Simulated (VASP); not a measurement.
# ZrIr2 (Fd-3m) in VASP: notebook

ZrIr2 is run at these levels: r2SCAN; tasks: single point.

Program: VASP 6.6.1. These are calculated values, not measurements. Logs are shortened: lines on timing, memory, paths and dates and some standing lists are left out, and cuts for length are marked.

## 1. The cell of the first run

It takes space group Fd-3m (No. 227, cubic). Conventional cell: a = 7.236 Å, b = 7.236 Å, c = 7.236 Å, α = 90.00°, β = 90.00°, γ = 90.00°. Zr (site symmetry -43m) has 12 Ir at 3.00 Å and 4 Zr at 3.13 Å within 3.9 Å. Ir (site symmetry -3m) has 6 Ir at 2.56 Å and 6 Zr at 3.00 Å within 3.4 Å.

## 2. Single point, r2SCAN

Contents of POSCAR:

```
ZrIr2
1.0
    0.0000000000      3.6180577300      3.6180577300
    3.6180577300      0.0000000000      3.6180577300
    3.6180577300      3.6180577300      0.0000000000
Zr Ir
2 4
Direct
    0.0000000000      0.0000000000      0.0000000000
    0.2500000000      0.2500000000      0.2500000000
    0.6250000000      0.6250000000      0.6250000000
    0.1250000000      0.6250000000      0.6250000000
    0.6250000000      0.6250000000      0.1250000000
    0.6250000000      0.1250000000      0.6250000000
```

Contents of INCAR.step1:

```
SYSTEM = ZrIr2
ALGO = Normal
EDIFF = 1E-4
ENCUT = 520
GGA = PE
ISMEAR = -1
LASPH = .TRUE.
LCHARG = .FALSE.
LREAL = .FALSE.
LWAVE = .TRUE.
NBANDS = 39
NELM = 60
PREC = Accurate
SIGMA = 0.1
```

Contents of INCAR.step2:

```
SYSTEM = ZrIr2
ALGO = Normal
EDIFF = 1E-6
ENCUT = 520
ISIF = 2
ISMEAR = -1
ISTART = 1
LASPH = .TRUE.
LCHARG = .FALSE.
LMIXTAU = .TRUE.
LREAL = .FALSE.
LWAVE = .FALSE.
METAGGA = R2SCAN
NBANDS = 39
NELM = 60
PREC = Accurate
SIGMA = 0.1
```

Contents of KPOINTS:

```
k-points
0
G
  8 8 8
  0 0 0
```

Potentials or basis: VASP PAW PBE potentials, release 64 (Zr_sv, Ir).

The run is started by

```
> cat potpaw_PBE.64/Zr_sv/POTCAR potpaw_PBE.64/Ir/POTCAR > POTCAR
> cp INCAR.step1 INCAR
> mpirun -np 1 vasp_std > vasp.out
> cp INCAR.step2 INCAR
> mpirun -np 1 vasp_std > vasp.out
```

OUTCAR:

```text
SYSTEM = ZrIr2
   EDIFF = 1E-6
   ENCUT = 520
   ISIF = 2
   ISMEAR = -1
   ISTART = 1
   LASPH = .TRUE.
   LREAL = .FALSE.
   METAGGA = R2SCAN
   NELM = 60
   PREC = Accurate

 ion  position               nearest neighbor table
   1  0.000  0.000  0.000-   3 3.00   5 3.00   6 3.00   3 3.00   4 3.00   5 3.00   3 3.00   4 3.00
                             6 3.00   4 3.00   5 3.00   6 3.00   2 3.13   2 3.13   2 3.13   2 3.13
   2  0.250  0.250  0.250-   4 3.00   5 3.00   6 3.00   3 3.00   4 3.00   6 3.00   3 3.00   4 3.00
                             5 3.00   3 3.00   5 3.00   6 3.00   1 3.13   1 3.13   1 3.13   1 3.13
   3  0.625  0.625  0.625-   4 2.56   5 2.56   6 2.56   5 2.56   6 2.56   4 2.56   1 3.00   2 3.00
                             1 3.00   2 3.00   1 3.00   2 3.00
   4  0.125  0.625  0.625-   3 2.56   5 2.56   6 2.56   3 2.56   5 2.56   6 2.56   2 3.00   1 3.00
                             1 3.00   2 3.00   2 3.00   1 3.00
   5  0.625  0.625  0.125-   3 2.56   3 2.56   4 2.56   6 2.56   6 2.56   4 2.56   1 3.00   2 3.00
                             1 3.00   2 3.00   1 3.00   2 3.00
   6  0.625  0.125  0.625-   3 2.56   5 2.56   3 2.56   4 2.56   5 2.56   4 2.56   2 3.00   1 3.00
                             2 3.00   2 3.00   1 3.00   1 3.00

  LATTYP: Found a face centered cubic cell.
 ALAT       =     7.2361154600

  Lattice vectors:

 A1 = (   0.0000000000,   3.6180577300,   3.6180577300)
 A2 = (   3.6180577300,   0.0000000000,   3.6180577300)
 A3 = (   3.6180577300,   3.6180577300,   0.0000000000)

Analysis of symmetry for initial positions (statically):
=====================================================================
 Subroutine PRICEL returns:
 Original cell was already a primitive cell.

 Routine SETGRP: Setting up the symmetry group for a
 face centered cubic supercell.

 Subroutine GETGRP returns: Found 48 space group operations
 (whereof 24 operations were pure point group operations)
 out of a pool of 48 trial point group operations.

The static configuration has the point symmetry T_d .
 The point group associated with its full space group is O_h .

Analysis of symmetry for dynamics (positions and initial velocities):
=====================================================================
 Subroutine PRICEL returns:
 Original cell was already a primitive cell.

 Routine SETGRP: Setting up the symmetry group for a
 face centered cubic supercell.

 Subroutine GETGRP returns: Found 48 space group operations
 (whereof 24 operations were pure point group operations)
 out of a pool of 48 trial point group operations.

[... 113 lines left out ...]
   IBRION =     -1    ionic relax: 0-MD 1-quasi-New 2-CG
   NFREE  =      0    steps in history (QN), initial steepest desc. (CG)
   ISIF   =      2    stress and relaxation
   ISYM   =      2    0-nonsym 1-usesym 2-fastsym
   POTIM  = 0.5000    time-step for ionic-motion
   TEBEG  =    0.0;   TEEND  =   0.0 temperature during run
   PSTRESS=    0.0 pullay stress
   NELECT =      60.0000    total number of electrons
   NUPDOWN=      -1.0000    fix difference up-down
   EMIN   =  10.00;   EMAX   =-10.00  energy-range for DOS
   EFERMI =   0.00;   METHOD = LEGACY
   ISMEAR =    -1;   SIGMA  =   0.10  broadening in eV -4-tet -1-fermi 0-gaus
   EFERMI_NEDOS =   21; number of points for ismear=-14 and -15
   IALGO  =     38    algorithm
   IMIX   =      4    mixing-type and parameters
     AMIX     =   0.40;   BMIX     =  1.00
     AMIX_MAG =   1.60;   BMIX_MAG =  1.00
  volume/ion in A,a.u.               =      15.79       106.54
  Fermi-wavevector in a.u.,A,eV,Ry     =   1.405960  2.656880 26.894972  1.976725
  Thomas-Fermi vector in A             =   2.528369
   LORBIT       =      0    0 simple, 1 ext, 2 COOP (PROOUT), +10 PAW based schemes
   METAGGA = R2SCAN    functional components
   LHFCALC =     F    Hartree Fock is set to
   AEXX    =    0.0000 exact exchange contribution
   IVDW    =     0    specifies the selected vdW correction
   LEPSILON=     F    determine dielectric tensor
   LRPA    =     F    only Hartree local field effects (RPA)
 non-spin polarized calculation
  energy-cutoff  :      520.00
  volume of cell :       94.72
 maximum number of plane-waves:      2637
 NGX is ok and might be reduce to    40
   NGX = 19   NGY = 19   NGZ = 19

 number of electron      60.0000002 magnetization

 Free energy of the ion-electron system (eV)
  ---------------------------------------------------
  ext. energy  EPLUGINS =         0.00000000
  ---------------------------------------------------
  free energy    TOTEN  =      -259.24492102 eV

  energy without entropy =     -259.07804767  energy(sigma->0) =     -259.16148434

 E-fermi :  10.8642     XC(G=0): -14.3477

 val. band max:       10.8536744394   @ k =  -0.3750   0.1250   0.0000
 cond. band min:      10.8740822939   @ k =  -0.3750   0.3750   0.1250
 fundamental gap:      0.0204078545
 Fermi energy:        10.8642397185

 k-point     1 :       0.0000    0.0000    0.0000
  band No.  band energies     occupation
      1     -40.1538      2.00000
      2     -40.0258      2.00000
      3     -17.6417      2.00000
      4     -17.6417      2.00000
      5     -17.6417      2.00000
      6     -17.3003      2.00000
[... 997 lines left out ...]
     38      13.7785      0.00000
     39      14.5360      0.00000

 [... further k-points ...]

------------------------ aborting loop because EDIFF is reached ----------------------------------------

  FORCE on cell =-STRESS in cart. coord.  units (eV):
  Direction    XX          YY          ZZ          XY          YZ          ZX
  --------------------------------------------------------------------------------------
  -------------------------------------------------------------------------------------
  Total       11.9120003     11.9120003     11.9120003     -0.0000000      0.0000000      0.0000000
  in kB      201.4831834    201.4831834    201.4831834     -0.0000000      0.0000000      0.0000000
  external PRESSURE =     201.4831834 kB  Pullay stress =       0.0000000 kB

 VOLUME and BASIS-vectors are now :
 -----------------------------------------------------------------------------
  energy-cutoff  :      520.00
  volume of cell :       94.72
      direct lattice vectors                 reciprocal lattice vectors
     0.000000000  3.618057730  3.618057730    -0.138195694  0.138195694  0.138195694
     3.618057730  0.000000000  3.618057730     0.138195694 -0.138195694  0.138195694
     3.618057730  3.618057730  0.000000000     0.138195694  0.138195694 -0.138195694

 POSITION                                       TOTAL-FORCE (eV/Angst)
 -----------------------------------------------------------------------------------
      0.00000      0.00000      0.00000        -0.000000     -0.000000     -0.000000
      1.80903      1.80903      1.80903         0.000000      0.000000      0.000000
      4.52257      4.52257      4.52257         0.000000      0.000000     -0.000000
      4.52257      2.71354      2.71354         0.000000      0.000000     -0.000000
      2.71354      2.71354      4.52257         0.000000      0.000000     -0.000000
      2.71354      4.52257      2.71354         0.000000      0.000000     -0.000000
 -----------------------------------------------------------------------------------
    total drift:                                0.000000      0.000000      0.000000

  FREE ENERGIE OF THE ION-ELECTRON SYSTEM (eV)
  ---------------------------------------------------
  free  energy   TOTEN  =      -259.2449210164 eV

  energy  without entropy=     -259.0780476659  energy(sigma->0) =     -259.16148434
```

OUTCAR.step1:

```text
SYSTEM = ZrIr2
   EDIFF = 1E-4
   ENCUT = 520
   GGA = PE
   ISMEAR = -1
   LASPH = .TRUE.
[... 1252 lines left out ...]
      4.52257      2.71354      2.71354         0.000000     -0.000000     -0.000000
      2.71354      2.71354      4.52257         0.000000     -0.000000     -0.000000
      2.71354      4.52257      2.71354         0.000000     -0.000000     -0.000000
 -----------------------------------------------------------------------------------
    total drift:                                0.000000      0.000000      0.000000

  FREE ENERGIE OF THE ION-ELECTRON SYSTEM (eV)
  ---------------------------------------------------
  free  energy   TOTEN  =       -56.1984606334 eV

  energy  without entropy=      -56.0226104370  energy(sigma->0) =      -56.11053554
```

Run time: 3.9 min. Hardware: 1 thread of Intel Xeon 6975P-C (Granite Rapids), shared host; peak memory 0.32 GiB.

Results:

```yaml
Free_energy: -259.2449 eV
Pressure: 20.1 GPa
Band_gap_on_the_k_mesh: zero (bands 30 and 31 overlap by 1.36 eV)
```

Caveat: the cell stands under pressure; the PAW data sets were made with another functional, which shifts forces and pressure a little; spin-orbit coupling is left out, which moves the levels of the heavy elements.

## 3. Single point, r2SCAN

This run uses another cell than the first one, of 16.12 Å³/atom.

Edit POSCAR of step 2 so:

```diff
@@ -2,5 +2,5 @@
 1.0
-    0.0000000000      3.6180577300      3.6180577300
-    3.6180577300      0.0000000000      3.6180577300
-    3.6180577300      3.6180577300      0.0000000000
+    0.0000000000      3.6435378500      3.6435378500
+    3.6435378500      0.0000000000      3.6435378500
+    3.6435378500      3.6435378500      0.0000000000
 Zr Ir
```

Contents of INCAR.step1:

```
PREC = Accurate
ENCUT = 520
ISMEAR = -1
SIGMA = 0.1
LREAL = False
LASPH = True
NELM = 60
NBANDS = 39
GGA = PE
ALGO = Normal
EDIFF = 1E-4
LWAVE = True
LCHARG = False
```

Contents of INCAR.step2:

```
PREC = Accurate
ENCUT = 520
EDIFF = 1E-7
ISMEAR = -1
SIGMA = 0.1
LREAL = False
LASPH = True
NELM = 60
ALGO = Normal
ISIF = 2
LWAVE = False
LCHARG = False
METAGGA = R2SCAN
LMIXTAU = True
NBANDS = 39
ISTART = 1
```

Contents of KPOINTS:

```
regular mesh
0
Gamma
  8 8 8
```

Potentials or basis: VASP PAW PBE potentials, release 64 (Zr_sv, Ir).

The run is started by

```
> cat potpaw_PBE.64/Zr_sv/POTCAR potpaw_PBE.64/Ir/POTCAR > POTCAR
> cp INCAR.step1 INCAR
> mpirun -np 1 vasp_std > vasp.out
> cp INCAR.step2 INCAR
> mpirun -np 1 vasp_std > vasp.out
```

OUTCAR:

```text
PREC = Accurate
   ENCUT = 520
   EDIFF = 1E-7
   ISMEAR = -1
   LREAL = False
   LASPH = True
   NELM = 60
   ISIF = 2
   METAGGA = R2SCAN
   ISTART = 1

 ion  position               nearest neighbor table
   1  0.000  0.000  0.000-   3 3.02   5 3.02   6 3.02   3 3.02   4 3.02   5 3.02   3 3.02   4 3.02
                             6 3.02   5 3.02   4 3.02   6 3.02   2 3.16   2 3.16   2 3.16   2 3.16
   2  0.250  0.250  0.250-   5 3.02   3 3.02   4 3.02   6 3.02   3 3.02   4 3.02   5 3.02   3 3.02
                             5 3.02   6 3.02   6 3.02   4 3.02   1 3.16   1 3.16   1 3.16   1 3.16
   3  0.625  0.625  0.625-   4 2.58   5 2.58   6 2.58   5 2.58   6 2.58   4 2.58   1 3.02   2 3.02
                             1 3.02   2 3.02   1 3.02   2 3.02
[... 1224 lines left out ...]
  in kB      130.1056889    130.1056889    130.1056889      0.0000000     -0.0000000     -0.0000000
  external PRESSURE =     130.1056889 kB  Pullay stress =       0.0000000 kB

 VOLUME and BASIS-vectors are now :
 -----------------------------------------------------------------------------
  energy-cutoff  :      520.00
  volume of cell :       96.74
      direct lattice vectors                 reciprocal lattice vectors
     0.000000000  3.643537850  3.643537850    -0.137229259  0.137229259  0.137229259
     3.643537850  0.000000000  3.643537850     0.137229259 -0.137229259  0.137229259
     3.643537850  3.643537850  0.000000000     0.137229259  0.137229259 -0.137229259

 POSITION                                       TOTAL-FORCE (eV/Angst)
 -----------------------------------------------------------------------------------
      0.00000      0.00000      0.00000         0.000000      0.000000      0.000000
      1.82177      1.82177      1.82177        -0.000000     -0.000000     -0.000000
      4.55442      4.55442      4.55442         0.000000     -0.000000      0.000000
      4.55442      2.73265      2.73265         0.000000     -0.000000      0.000000
      2.73265      2.73265      4.55442        -0.000000     -0.000000      0.000000
      2.73265      4.55442      2.73265        -0.000000     -0.000000      0.000000
 -----------------------------------------------------------------------------------
    total drift:                                0.000000      0.000000      0.000000

  FREE ENERGIE OF THE ION-ELECTRON SYSTEM (eV)
  ---------------------------------------------------
  free  energy   TOTEN  =      -259.4529321918 eV

  energy  without entropy=     -259.2818537575  energy(sigma->0) =     -259.36739297
```

OUTCAR.step1:

```text
PREC = Accurate
   ENCUT = 520
   ISMEAR = -1
   LREAL = False
   LASPH = True
   NELM = 60
[... 1251 lines left out ...]
      4.55442      2.73265      2.73265        -0.000000     -0.000000      0.000000
      2.73265      2.73265      4.55442        -0.000000     -0.000000      0.000000
      2.73265      4.55442      2.73265        -0.000000     -0.000000      0.000000
 -----------------------------------------------------------------------------------
    total drift:                                0.000000      0.000000      0.000000

  FREE ENERGIE OF THE ION-ELECTRON SYSTEM (eV)
  ---------------------------------------------------
  free  energy   TOTEN  =       -56.4435840360 eV

  energy  without entropy=      -56.2632031952  energy(sigma->0) =      -56.35339362
```

OSZICAR.step1:

```text
N       E                     dE             d eps       ncg     rms          rms(c)
DAV:   1     0.720615356557E+03    0.72062E+03   -0.28417E+04  2262   0.157E+03
DAV:   2    -0.112485161042E+01   -0.72174E+03   -0.69611E+03  2262   0.492E+02
DAV:   3    -0.552044736547E+02   -0.54080E+02   -0.50830E+02  3307   0.133E+02
DAV:   4    -0.595369858802E+02   -0.43325E+01   -0.42919E+01  3814   0.299E+01
DAV:   5    -0.596357792612E+02   -0.98793E-01   -0.98548E-01  3151   0.383E+00    0.356E+01
DAV:   6    -0.571413949628E+02    0.24944E+01   -0.43400E+00  2794   0.158E+01    0.142E+01
DAV:   7    -0.568344211437E+02    0.30697E+00   -0.35818E+00  3126   0.806E+00    0.517E+00
DAV:   8    -0.564545937023E+02    0.37983E+00   -0.15007E+00  3260   0.782E+00    0.172E+00
DAV:   9    -0.564446534282E+02    0.99403E-02   -0.48443E-02  2930   0.136E+00    0.557E-01
DAV:  10    -0.564434942013E+02    0.11592E-02   -0.43575E-03  3503   0.371E-01    0.115E-01
DAV:  11    -0.564435840360E+02   -0.89835E-04   -0.27260E-04  1989   0.108E-01
   1 F= -.56443584E+02 E0= -.56353394E+02  d E =-.180381E+00
```

It took 6.8 min on 1 thread of Intel Xeon 6975P-C (Granite Rapids), shared host; peak memory 0.3 GiB.

Results:

* Free energy: -259.4529 eV
* Pressure: 13.0 GPa
* Band gap on the k mesh: zero (bands 30 and 31 overlap by 1.33 eV)

Levels at points of the mesh, in eV from the Fermi level:
| k point | band 27 | band 28 | band 29 | band 30 | band 31 | band 32 | band 33 | band 34 |
| --- | --- | --- | --- | --- | --- | --- | --- | --- |
| (0.00, 0.00, 0.00) | -1.04 | -1.04 | -1.02 | -1.02 | -1.02 | 1.11 | 1.80 | 1.80 |
| (0.50, 0.00, 0.00) | -1.22 | -0.61 | -0.61 | -0.01 | -0.01 | 0.51 | 0.51 | 0.61 |
| (0.50, 0.50, 0.00) | -1.05 | -1.05 | -0.95 | -0.95 | -0.17 | -0.17 | 1.53 | 1.53 |

Caveat: the cell stands under pressure; the PAW data sets were made with another functional, which shifts forces and pressure a little; spin-orbit coupling is left out, which moves the levels of the heavy elements.

## 4. Single point, r2SCAN

This run uses another cell than the first one, of 16.46 Å³/atom.

Edit POSCAR of step 3 so:

```diff
@@ -2,5 +2,5 @@
 1.0
-    0.0000000000      3.6435378500      3.6435378500
-    3.6435378500      0.0000000000      3.6435378500
-    3.6435378500      3.6435378500      0.0000000000
+    0.0000000000      3.6686664900      3.6686664900
+    3.6686664900      0.0000000000      3.6686664900
+    3.6686664900      3.6686664900      0.0000000000
 Zr Ir
```

Contents of INCAR.step1:

```
PREC     = Accurate       # precision mode
ENCUT    = 520            # plane-wave cutoff, eV
ISMEAR   = -1             # smearing method
SIGMA    = 0.1            # smearing width, eV
LREAL    = False          # projectors in reciprocal space
LASPH    = True           # aspherical terms in the spheres
NELM     = 60             # most SCF steps
NBANDS   = 39             # bands
GGA      = PE             # functional
ALGO     = Normal         # electronic algorithm
EDIFF    = 1E-4           # SCF threshold, eV
LWAVE    = True           # write WAVECAR
LCHARG   = False          # write CHGCAR
```

Contents of INCAR.step2:

```
PREC     = Accurate       # precision mode
ENCUT    = 520            # plane-wave cutoff, eV
EDIFF    = 1E-7           # SCF threshold, eV
ISMEAR   = -1             # smearing method
SIGMA    = 0.1            # smearing width, eV
LREAL    = False          # projectors in reciprocal space
LASPH    = True           # aspherical terms in the spheres
NELM     = 60             # most SCF steps
ALGO     = Normal         # electronic algorithm
ISIF     = 2              # what is computed and relaxed
LWAVE    = False          # write WAVECAR
LCHARG   = False          # write CHGCAR
METAGGA  = R2SCAN         # meta-GGA
LMIXTAU  = True         
NBANDS   = 39             # bands
ISTART   = 1
```

KPOINTS is that of step 3.

The run is started by

```
> cat potpaw_PBE.64/Zr_sv/POTCAR potpaw_PBE.64/Ir/POTCAR > POTCAR
> cp INCAR.step1 INCAR
> mpirun -np 1 vasp_std > vasp.out
> cp INCAR.step2 INCAR
> mpirun -np 1 vasp_std > vasp.out
```

Run time: 6.4 min. Hardware: 1 thread of Intel Xeon 6975P-C (Granite Rapids), shared host; peak memory 0.31 GiB.

Results (log left out):

```
Free energy            : -259.5760 eV
Pressure               : 6.6 GPa
Band gap on the k mesh : zero (bands 30 and 31 overlap by 1.30 eV)
```

Levels at points of the mesh, in eV from the Fermi level:
| k point | band 26 | band 27 | band 28 | band 29 | band 30 | band 31 | band 32 | band 33 | band 34 | band 35 |
| --- | --- | --- | --- | --- | --- | --- | --- | --- | --- | --- |
| (0.00, 0.00, 0.00) | -1.02 | -1.02 | -1.02 | -0.99 | -0.99 | -0.99 | 1.07 | 1.76 | 1.76 | 1.76 |
| (0.50, 0.00, 0.00) | -1.24 | -1.18 | -0.59 | -0.59 | 0.02 | 0.02 | 0.51 | 0.51 | 0.60 | 1.92 |
| (0.50, 0.50, 0.00) | -3.28 | -1.01 | -1.01 | -0.93 | -0.93 | -0.16 | -0.16 | 1.49 | 1.49 | 2.56 |

Caveat: the cell stands under pressure; the PAW data sets were made with another functional, which shifts forces and pressure a little; spin-orbit coupling is left out, which moves the levels of the heavy elements.

## 5. The runs side by side

| cell | gap on the mesh (eV) | pressure (GPa) |
| --- | --- | --- |
| a = 5.117 Å, angles 60.0°, 6 atoms | none | 20.1 |
| a = 5.153 Å, angles 60.0°, 6 atoms | none | 13.0 |
| a = 5.188 Å, angles 60.0°, 6 atoms | none | 6.6 |

Alike in all rows: task single point; level r2SCAN; potentials or basis VASP PAW PBE potentials, release 64 (Zr_sv, Ir); no spin polarisation; k mesh 8 × 8 × 8; cutoff (eV) 520; smearing fermi-dirac 0.1 eV.

Caveats: the cell stands under pressure; the PAW data sets were made with another functional, which shifts forces and pressure a little; spin-orbit coupling is left out, which moves the levels of the heavy elements.

Total energies depend on the potentials used, so only differences within one code and one set of settings carry meaning.

The gap in the log of VASP goes by the Fermi energy; the results here count the filled bands.